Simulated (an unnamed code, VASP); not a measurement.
# Se (Selenium) in two plane-wave programs, part 2 of 2

Wanted: the spread between two codes on one cell, functional and k mesh.

VASP 6.6.1 and the unnamed code.

So far. Step 4 (Comparison): The forces differ by 53 meV/Å r.m.s., which is 32.2 % of the r.m.s. force of 0.16 eV/Å (both taken over all components). Among the levels compared (up to four filled and three empty ones at each point), filled levels agree within 24 meV and empty ones within 15 meV.

## 7. VASP: band structure, PBEsol

Level of this step: PBEsol; plane waves and PAW (Se) (VASP).

The same cell, functional, mesh and smearing now go to VASP, with its own data sets and cutoff.

File INCAR:

```
SYSTEM = Se
PREC = Accurate
ENCUT = 400
EDIFF = 1E-06
NELM = 100
ISMEAR = 0
SIGMA = 0.02
LREAL = .FALSE.
ALGO = Normal
GGA = PS
NBANDS = 22
LORBIT = 11
LWAVE = .FALSE.
LCHARG = .FALSE.
KPAR = 4
```

File POSCAR:

```
Se
1.0
    4.3662000000      0.0000000000      0.0000000000
   -2.1831000000      3.7812401180      0.0000000000
    0.0000000000      0.0000000000      4.9536000000
Se
3
Direct
    0.2254000000      0.0000000000      0.3333333333
    0.0000000000      0.2254000000      0.6666666667
    0.7746000000      0.7746000000      0.0000000000
```

File KPOINTS:

```
Automatic mesh
0
Gamma
4 4 3
0 0 0
```

File KPOINTS_OPT:

```
Line mode
16
Line-mode
Reciprocal
  0.00000000   0.00000000   0.00000000 GAMMA
  0.50000000   0.00000000   0.00000000 M

  0.50000000   0.00000000   0.00000000 M
  0.33333333   0.33333333   0.00000000 K

  0.33333333   0.33333333   0.00000000 K
  0.00000000   0.00000000   0.00000000 GAMMA

  0.00000000   0.00000000   0.00000000 GAMMA
  0.00000000   0.00000000   0.50000000 A

  0.00000000   0.00000000   0.50000000 A
  0.50000000   0.00000000   0.50000000 L

  0.50000000   0.00000000   0.50000000 L
  0.33333333   0.33333333   0.50000000 H

  0.33333333   0.33333333   0.50000000 H
  0.00000000   0.00000000   0.50000000 A

  0.50000000   0.00000000   0.50000000 L
  0.50000000   0.00000000   0.00000000 M

  0.33333333   0.33333333   0.00000000 K
  0.33333333   0.33333333   0.50000000 H
```

PAW data sets: Se (PBE family, release 64).

The run is started by

```
> mpirun -np 4 vasp_std
```

Numbers of over 12 decimals in the logs are rounded to 6 here.

The log of the run:

```text
[banner, memory and clock lines left out]
running    4 mpi-ranks, on    1 nodes
[...]
[... a notice as in an earlier step ...]

 LDA part: xc-table for (Slater+PW92), standard interpolation
 POSCAR, INCAR and KPOINTS ok, starting setup
[...]
entering main loop
       N       E                     dE             d eps       ncg     rms          rms(c)
DAV:   1     0.664436956335E+02    0.66444E+02   -0.56460E+03   396   0.537E+02
DAV:   2    -0.717532510340E+01   -0.73619E+02   -0.69887E+02   520   0.121E+02
DAV:   3    -0.115588657128E+02   -0.43835E+01   -0.43497E+01   480   0.296E+01
DAV:   4    -0.115864699296E+02   -0.27604E-01   -0.27600E-01   450   0.282E+00
[...]
DAV:  10    -0.114722584284E+02   -0.11029E-04   -0.20226E-05   474   0.226E-02    0.583E-03
DAV:  11    -0.114722594824E+02   -0.10540E-05   -0.29376E-06   476   0.803E-03    0.353E-03
DAV:  12    -0.114722594815E+02    0.92882E-09   -0.44977E-07   258   0.341E-03
   1 F= -.11472259E+02 E0= -.11472259E+02  d E =-.231253E-19
 Start KPOINTS_OPT (optional k-point list driver)
k-point batch [1-9\144]
       N       E                     dE             ncg
DAV:   1     0.132052638778E+03   -0.53598E+03      396
DAV:   2    -0.543008585573E+03   -0.67506E+03      510
DAV:   3    -0.589925976146E+03   -0.46917E+02      468
DAV:   4    -0.590237290544E+03   -0.31131E+00      432
DAV:   5    -0.590238611236E+03   -0.13207E-02      492
DAV:   6    -0.590238623203E+03   -0.11967E-04      426
DAV:   7    -0.590238623341E+03   -0.13886E-06      418
[...]
k-point batch [136-144\144]
       N       E                     dE             ncg
DAV:   1     0.844857288477E+02   -0.45950E+04      396
DAV:   2    -0.577068973232E+03   -0.66155E+03      538
DAV:   3    -0.614648875370E+03   -0.37580E+02      504
DAV:   4    -0.614891735743E+03   -0.24286E+00      504
DAV:   5    -0.614893084269E+03   -0.13485E-02      506
DAV:   6    -0.614893097494E+03   -0.13224E-04      514
DAV:   7    -0.614893097641E+03   -0.14730E-06      410
```

OUTCAR, selected parts (step 7):

```text
  Total       -0.0533432     -0.0533432      0.6270655     -0.0000000     -0.0000000      0.0000000
  in kB       -1.0450343     -1.0450343     12.2847026     -0.0000000     -0.0000000      0.0000000
  external PRESSURE =       3.3982114 kB  Pullay stress =       0.0000000 kB

 POSITION                                       TOTAL-FORCE (eV/Angst)
 -----------------------------------------------------------------------------------
      0.98414      0.00000      1.65120         0.316733     -0.000000     -0.000000
     -0.49207      0.85229      3.30240        -0.158366      0.274299      0.000000
      1.69103      2.92895      0.00000        -0.158366     -0.274299     -0.000000
 -----------------------------------------------------------------------------------
    total drift:                               -0.000000     -0.000001      0.000000

  FREE ENERGIE OF THE ION-ELECTRON SYSTEM (eV)
  ---------------------------------------------------
  free  energy   TOTEN  =       -11.4722594815 eV

  energy  without entropy=      -11.4722594815  energy(sigma->0) =      -11.47225948

[... 2 parts as in an earlier step ...]

[... 1 further part left out ...]
[key lines of the parts left out:]
E-fermi :   2.3931
```

The run ends at a pressure of 0.34 GPa, with forces up to 0.32 eV/Å.

## 8. Comparison

What differs besides the data sets and the points named for the pairs above, as far as they apply: VASP leaves aspherical gradient terms in its spheres out (LASPH is not set), the unnamed code keeps them. Total energies have different zeros and are not compared.

The two programs side by side:

```tsv
quantity	unnamed code	VASP	difference
pressure (GPa)	0.19	0.34	-0.15
gap over the path points (eV)	0.971	0.947	+0.024
```

Forces (eV/Å; atoms numbered as in POSCAR):

```tsv
atom	unnamed code x, y, z	VASP x, y, z
Se1	0.266, 0.000, 0.000	0.317, 0.000, 0.000
Se2	-0.133, 0.231, 0.000	-0.158, 0.274, 0.000
Se3	-0.133, -0.231, 0.000	-0.158, -0.274, 0.000
```

Levels at points of the path, from each program's valence-band top (eV; 4 filled, then empty):

```tsv
k (reciprocal lattice)	unnamed code	VASP
0.000 0.000 0.000	-3.79 -2.06 -2.06 -0.41 1.84 1.84 2.11	-3.81 -2.07 -2.07 -0.41 1.82 1.82 2.10
0.133 0.000 0.000	-3.60 -2.04 -1.75 -0.54 1.73 1.83 2.29	-3.61 -2.04 -1.75 -0.54 1.72 1.81 2.28
0.300 0.000 0.000	-3.64 -2.20 -1.73 -0.88 1.85 2.05 3.07	-3.65 -2.21 -1.73 -0.89 1.84 2.04 3.06
0.467 0.000 0.000	-3.50 -2.90 -1.80 -1.01 1.87 2.27 4.05	-3.50 -2.91 -1.81 -1.01 1.86 2.26 4.04
0.467 0.067 0.000	-3.44 -2.93 -1.86 -1.09 1.94 2.39 4.05	-3.44 -2.94 -1.87 -1.10 1.92 2.38 4.04
0.411 0.178 0.000	-3.22 -2.91 -2.18 -1.41 2.33 2.88 3.85	-3.23 -2.92 -2.19 -1.42 2.31 2.87 3.84
0.356 0.289 0.000	-2.93 -2.88 -2.61 -1.64 2.86 3.12 3.69	-2.94 -2.89 -2.62 -1.64 2.85 3.10 3.69
0.289 0.289 0.000	-3.10 -2.76 -2.50 -1.59 2.73 3.11 3.62	-3.10 -2.77 -2.50 -1.60 2.71 3.10 3.62
0.178 0.178 0.000	-3.45 -2.25 -1.77 -1.10 2.09 2.30 2.91	-3.45 -2.27 -1.78 -1.10 2.08 2.29 2.90
0.067 0.067 0.000	-3.60 -2.05 -1.79 -0.51 1.74 1.83 2.25	-3.60 -2.06 -1.80 -0.51 1.72 1.81 2.24
```

The forces differ by 29 meV/Å r.m.s., which is 15.9 % of the r.m.s. force of 0.18 eV/Å (both taken over all components). Among the levels compared (up to four filled and three empty ones at each point), filled levels agree within 14 meV and empty ones within 24 meV.

## 9. Looking for the cause

The difference is large enough to ask for its cause, so further runs change the set-up of one program at a time, as the table lists.

```tsv
run	r.m.s. force difference (meV/Å)
as above	29
cores kept as stored, as VASP does, whose cores stay as stored	26
The unnamed code's larger PAW set (cutoff 580 eV)	31
norm-conserving potentials (cutoff 1170 eV)	17
```

Wall times of the further runs, in the table's order: the unnamed code 1.6 s, the unnamed code 2.8 s and the unnamed code 4.8 s, on 2 threads of AMD EPYC 9R14 (Zen 4), shared host.

## 10. The unnamed code: band structure, PBE, spin-orbit coupling

Levels along a path test the potential and the projectors away from the mesh points.

File input.yaml:

```yaml
crystal:
  lattice:
    - [4.3662, 0.0, 0.0]
    - [-2.1831, 3.781240118, 0.0]
    - [0.0, 0.0, 4.9536]
  atoms:
    - { symbol: Se, position: [0.2254, 0.0, 0.3333333333] }
    - { symbol: Se, position: [0.0, 0.2254, 0.6666666667] }
    - { symbol: Se, position: [0.7746, 0.7746, 0.0] }
hamiltonian:
  xc: pbe
  pseudopotentials: { kind: paw_fr }
magnetization:
  noncollinear: true
  spin_orbit: true
kpoints:
  mp_grid: { grid: [4, 4, 3] }
  band_path:
    path:
      - [0.0, 0.0, 0.0]
      - [0.13333, 0.0, 0.0]
      - [0.3, 0.0, 0.0]
      - [0.46667, 0.0, 0.0]
      - [0.46667, 0.06667, 0.0]
      - [0.41111, 0.17778, 0.0]
      - [0.35556, 0.28889, 0.0]
      - [0.28889, 0.28889, 0.0]
      - [0.17778, 0.17778, 0.0]
      - [0.06667, 0.06667, 0.0]
      - [0.0, 0.0, 0.03333]
      - [0.0, 0.0, 0.2]
      - [0.0, 0.0, 0.36667]
      - [0.0, 0.0, 0.5]
      - [0.16667, 0.0, 0.5]
      - [0.3, 0.0, 0.5]
      - [0.46667, 0.0, 0.5]
      - [0.46667, 0.06667, 0.5]
      - [0.41111, 0.17778, 0.5]
      - [0.35556, 0.28889, 0.5]
      - [0.33333, 0.33333, 0.5]
      - [0.28889, 0.28889, 0.5]
      - [0.17778, 0.17778, 0.5]
      - [0.06667, 0.06667, 0.5]
      - [0.5, 0.0, 0.46667]
      - [0.5, 0.0, 0.3]
      - [0.5, 0.0, 0.13333]
      - [0.33333, 0.33333, 0.0]
      - [0.33333, 0.33333, 0.16667]
      - [0.33333, 0.33333, 0.33333]
      - [0.33333, 0.33333, 0.5]
    npoints: 1
scf:
  occupations: { method: gaussian, width: 0.02 }
  n_extra_bands: 14
output:
  forces: true
  stress: true
  eigenvalues: true
  write_density: true
  write_potential: true
  elf: true
  volumetric_format: npy
```

The run is started by

```
> dft run input.yaml --threads 2 --pin off --max-ram 4608MiB --backend cpu --events-out ev --progress --plain --runs-dir out
```

The log of the run:

```text
[...]
non-collinear run that drives no moment, with spin-orbit: no starting moment large enough to seed its density (crystal.atoms[].spin), no starting occupations that ask for one, no magnetisation constraint and no magnetic field, so the semilocal B_xc is pinned to zero
Crystal: 3 atoms, lattice volume = 81.782 Å³
[...]
k-point 0: bands = [... 44 lower, 4.8523, 4.8523, 6.4694, 6.4694, 8.7024, 8.7024, 8.8349, 8.8349, ... 10 higher]
  k-point 1: bands = [... 44 lower, 5.4972, 5.5656, 5.7829, 5.8093, 8.1114, 8.1948, 8.2518, 8.3364, ... 10 higher]
  k-point 2: bands = [... 44 lower, 5.1806, 5.2771, 6.0736, 6.1071, 8.7637, 8.7849, 8.8940, 8.9055, ... 10 higher]
  k-point 8: bands = [... 44 lower, 5.7378, 5.8574, 6.5108, 6.6599, 8.5333, 8.6079, 9.4721, 9.5061, ... 10 higher]
[key lines of the parts left out:]
SCF converged after 7 iterations
Magnetization: |M| = 0.0000 μB,  M = (+0.0000, +0.0000, +0.0000) μB
Free energy (F): -16407.701720 eV
Fermi energy:    7.385868 eV
P = ⅓ Tr σ = 2.8672 GPa (28.672 kbar)
```

Elapsed: 10 s, on 2 threads of AMD EPYC 9R14 (Zen 4), shared host; peak memory 0.61 GiB; 20 s of CPU time.

## 11. VASP: band structure, PBE, spin-orbit coupling

The same cell, functional, mesh and smearing now go to VASP, with its own data sets and cutoff.

INCAR, as its differences from that of step 7:

```diff
@@ -9,4 +9,9 @@
 ALGO = Normal
-GGA = PS
-NBANDS = 22
+GGA = PE
+LNONCOLLINEAR = .TRUE.
+MAGMOM = 0 0 0 0 0 0 0 0 0
+NBANDS = 30
+GGA_COMPAT = .FALSE.
+LASPH = .TRUE.
+LSORBIT = .TRUE.
 LORBIT = 11
```

POSCAR is that of step 7.

KPOINTS is that of step 7.

KPOINTS_OPT is that of step 7.

The run is started by

```
> mpirun -np 4 vasp_ncl
```

The log of the run:

```text
[banner, memory and clock lines left out]
running    4 mpi-ranks, on    1 nodes
[...]
LDA part: xc-table for (Slater+PW92), standard interpolation
 POSCAR, INCAR and KPOINTS ok, starting setup
[...]
entering main loop
       N       E                     dE             d eps       ncg     rms          rms(c)
DAV:   1     0.798353711521E+02    0.79835E+02   -0.60884E+03   660   0.809E+02
DAV:   2    -0.430573827929E+01   -0.84141E+02   -0.81023E+02   874   0.161E+02
DAV:   3    -0.105540247520E+02   -0.62483E+01   -0.61956E+01   808   0.468E+01
DAV:   4    -0.106158648893E+02   -0.61840E-01   -0.61803E-01   804   0.548E+00
[...]
DAV:  11    -0.105378451506E+02   -0.11025E-04   -0.75658E-06   784   0.185E-02    0.997E-03
DAV:  12    -0.105378499793E+02   -0.48287E-05   -0.37624E-06   774   0.129E-02    0.439E-03
DAV:  13    -0.105378509538E+02   -0.97445E-06   -0.76620E-07   580   0.571E-03
   1 F= -.10537851E+02 E0= -.10537851E+02  d E =-.452500E-32  mag=    -0.0000    -0.0000    -0.0000
 Start KPOINTS_OPT (optional k-point list driver)
k-point batch [1-11\144]
       N       E                     dE             ncg
DAV:   1     0.338631091381E+03   -0.44072E+03      660
DAV:   2    -0.625959772546E+03   -0.96459E+03      836
DAV:   3    -0.702556403355E+03   -0.76597E+02      856
DAV:   4    -0.703344162326E+03   -0.78776E+00      788
DAV:   5    -0.703350972734E+03   -0.68104E-02      780
DAV:   6    -0.703351071218E+03   -0.98484E-04      784
DAV:   7    -0.703351073101E+03   -0.18825E-05      744
DAV:   8    -0.703351073157E+03   -0.55620E-07      518
[...]
k-point batch [144-144\144]
       N       E                     dE             ncg
DAV:   1     0.504470689210E+04   -0.49223E+03       60
DAV:   2     0.496369663815E+04   -0.81010E+02       80
DAV:   3     0.495743349477E+04   -0.62631E+01       72
DAV:   4     0.495736005484E+04   -0.73440E-01       72
DAV:   5     0.495735915319E+04   -0.90165E-03       74
DAV:   6     0.495735914033E+04   -0.12869E-04       72
DAV:   7     0.495735913997E+04   -0.35566E-06       80
```

From OUTCAR (step 11):

```text
  Total        1.2359607      1.2359607      2.0833871     -0.0000000      0.0000000      0.0000000
  in kB       24.2134358     24.2134358     40.8151819     -0.0000000      0.0000000      0.0000000
  external PRESSURE =      29.7473511 kB  Pullay stress =       0.0000000 kB

 POSITION                                       TOTAL-FORCE (eV/Angst)
 -----------------------------------------------------------------------------------
      0.98414      0.00000      1.65120         0.428287     -0.000000      0.000000
     -0.49207      0.85229      3.30240        -0.214144      0.370908     -0.000000
      1.69103      2.92895      0.00000        -0.214144     -0.370908     -0.000000
 -----------------------------------------------------------------------------------
    total drift:                               -0.000000     -0.000001      0.000000

  FREE ENERGIE OF THE ION-ELECTRON SYSTEM (eV)
  ---------------------------------------------------
  free  energy   TOTEN  =       -10.5378509538 eV

  energy  without entropy=      -10.5378509538  energy(sigma->0) =      -10.53785095

 magnetization (x)
# of ion       s       p       d       tot
------------------------------------------
    1       -0.000  -0.000   0.000  -0.000
    2        0.000   0.000  -0.000   0.000
    3        0.000   0.000  -0.000   0.000
--------------------------------------------------
tot          0.000  -0.000  -0.000  -0.000

 magnetization (y)
# of ion       s       p       d       tot
------------------------------------------
    1       -0.000   0.000   0.000  -0.000
    2       -0.000  -0.000   0.000  -0.000
    3        0.000   0.000  -0.000   0.000
--------------------------------------------------
tot         -0.000   0.000   0.000  -0.000

 magnetization (z)
# of ion       s       p       d       tot
------------------------------------------
    1        0.000   0.000  -0.000  -0.000
    2        0.000  -0.000   0.000  -0.000
    3        0.000   0.000   0.000   0.000
--------------------------------------------------
tot          0.000  -0.000  -0.000  -0.000

[... 1 part as in an earlier step ...]

[... 2 further parts left out ...]
[key lines of the parts left out:]
E-fermi :   2.6156
```

At this level the cell is under a pressure of 3.0 GPa, so at these settings it is away from equilibrium.

## 12. Differences

What differs besides the data sets and the points named for the pairs above, as far as they apply: spin-orbit coupling enters by fully relativistic files in the unnamed code and inside the spheres in VASP; the data sets hold 48 valence electrons in the unnamed code (fully relativistic PAW (standard-fr) files) and 18 in VASP. Total energies have different zeros and are not compared.

Both answers:

```tsv
quantity	unnamed code	VASP	difference
pressure (GPa)	2.87	2.97	-0.11
gap over the path points (eV)	1.009	0.997	+0.012
```

Forces (eV/Å; atoms numbered as in POSCAR):

```tsv
atom	unnamed code x, y, z	VASP x, y, z
Se1	0.394, 0.000, 0.000	0.428, 0.000, 0.000
Se2	-0.197, 0.341, 0.000	-0.214, 0.371, 0.000
Se3	-0.197, -0.341, 0.000	-0.214, -0.371, 0.000
```

Levels at points of the path, from each program's valence-band top (eV; 8 filled, then empty):

```tsv
k (reciprocal lattice)	unnamed code	VASP
0.000 0.000 0.000	-3.71 -3.71 -2.08 -2.08 -2.06 -2.06 -0.44 -0.44 1.79 1.79 1.92 1.92 2.17 2.17	-3.71 -3.71 -2.09 -2.09 -2.07 -2.07 -0.45 -0.45 1.79 1.79 1.92 1.92 2.17 2.17
0.133 0.000 0.000	-3.67 -3.53 -2.07 -2.02 -1.77 -1.75 -0.57 -0.56 1.74 1.78 1.85 1.89 2.30 2.34	-3.67 -3.53 -2.08 -2.03 -1.78 -1.76 -0.58 -0.57 1.74 1.78 1.85 1.89 2.31 2.35
0.300 0.000 0.000	-3.69 -3.57 -2.26 -2.15 -1.81 -1.68 -0.92 -0.88 1.87 1.92 2.08 2.10 3.08 3.09	-3.69 -3.57 -2.27 -2.16 -1.81 -1.68 -0.92 -0.88 1.87 1.91 2.08 2.10 3.08 3.09
0.467 0.000 0.000	-3.52 -3.47 -2.91 -2.87 -1.82 -1.80 -1.03 -1.02 1.91 1.92 2.30 2.30 4.04 4.05	-3.52 -3.48 -2.91 -2.88 -1.83 -1.80 -1.03 -1.02 1.90 1.92 2.30 2.30 4.05 4.05
0.467 0.067 0.000	-3.44 -3.44 -2.93 -2.92 -1.88 -1.86 -1.10 -1.10 1.98 1.99 2.41 2.42 4.05 4.05	-3.44 -3.44 -2.93 -2.92 -1.88 -1.87 -1.11 -1.10 1.97 1.98 2.42 2.42 4.05 4.05
0.411 0.178 0.000	-3.23 -3.22 -2.91 -2.88 -2.20 -2.16 -1.42 -1.41 2.35 2.37 2.89 2.90 3.85 3.85	-3.23 -3.23 -2.92 -2.89 -2.21 -2.17 -1.42 -1.42 2.35 2.37 2.89 2.90 3.85 3.85
0.356 0.289 0.000	-2.96 -2.94 -2.89 -2.83 -2.63 -2.59 -1.63 -1.63 2.87 2.89 3.13 3.14 3.69 3.69	-2.96 -2.95 -2.90 -2.84 -2.63 -2.59 -1.64 -1.64 2.87 2.89 3.13 3.14 3.70 3.70
0.289 0.289 0.000	-3.13 -3.06 -2.79 -2.73 -2.50 -2.49 -1.59 -1.59 2.73 2.76 3.13 3.14 3.62 3.62	-3.13 -3.06 -2.80 -2.74 -2.50 -2.49 -1.59 -1.59 2.73 2.75 3.12 3.13 3.63 3.63
0.178 0.178 0.000	-3.49 -3.40 -2.30 -2.24 -1.79 -1.78 -1.11 -1.09 2.11 2.14 2.32 2.35 2.92 2.92	-3.49 -3.40 -2.30 -2.24 -1.79 -1.78 -1.12 -1.10 2.10 2.13 2.32 2.34 2.93 2.93
0.067 0.067 0.000	-3.65 -3.53 -2.08 -2.05 -1.81 -1.80 -0.54 -0.53 1.75 1.76 1.87 1.89 2.26 2.31	-3.65 -3.53 -2.09 -2.05 -1.82 -1.81 -0.55 -0.54 1.75 1.76 1.87 1.88 2.26 2.31
```

The forces differ by 20 meV/Å r.m.s., which is 8.1 % of the r.m.s. force of 0.25 eV/Å (both taken over all components). Among the levels compared (up to four filled and three empty ones at each point), filled levels agree within 11 meV and empty ones within 12 meV.

## 13. Further runs

The difference is large enough to ask for its cause, so further runs change the set-up of one program at a time, as the table lists.

```tsv
run	r.m.s. force difference (% of the r.m.s. force)
as above	8.1
The unnamed code's larger PAW set (cutoff 580 eV)	9.4
norm-conserving potentials (cutoff 1170 eV)	1.1
```

Wall times of the further runs, in the table's order: the unnamed code 19 s and the unnamed code 31 s, on 2 threads of AMD EPYC 9R14 (Zen 4), shared host.

## 14. Outcome

```
r.m.s. force difference (band structure, LDA)                      : 53 meV/Å
r.m.s. force difference (band structure, PBEsol)                   : 29 meV/Å
r.m.s. force difference (band structure, PBE, spin-orbit coupling) : 8.1 % of the r.m.s. force
```

What this shows: The r.m.s. force difference is 53 meV/Å (band structure, LDA), beyond the 12 meV/Å picked in this series as the mark of a large difference. For band structure, LDA: no further run halves the r.m.s. force difference; only the unnamed code's side was varied, and the unnamed code's runs with other potentials lie closer to each other than to VASP, which for this quantity points to VASP's side; this was not tested here. For band structure, PBEsol: norm-conserving potentials (cutoff 1170 eV) cuts the r.m.s. force difference from 29 to 17 meV/Å; whether that points to the cause isn't shown, since only the unnamed code's side was varied. For band structure, PBE, spin-orbit coupling: with norm-conserving potentials (cutoff 1170 eV) the r.m.s. force difference shrinks in size, from 8.1 to 1.1 % of the r.m.s. force. 3 further runs on this material are not shown. How closely two codes agree says nothing of how well the functional describes the real material.

[Lines on the potential files, build, host, timing and source positions are cut from VASP's logs without a mark.]

[Logs are printed without paths, hosts, clocks, repeated set-up lines and the standing remarks that a program may print on its own settings, such as how far it seeks lower states.]

[Hosts, paths, dates, database ids (printed as entryN), source tags and the programs' standing remarks are cut or masked in the printed files.]
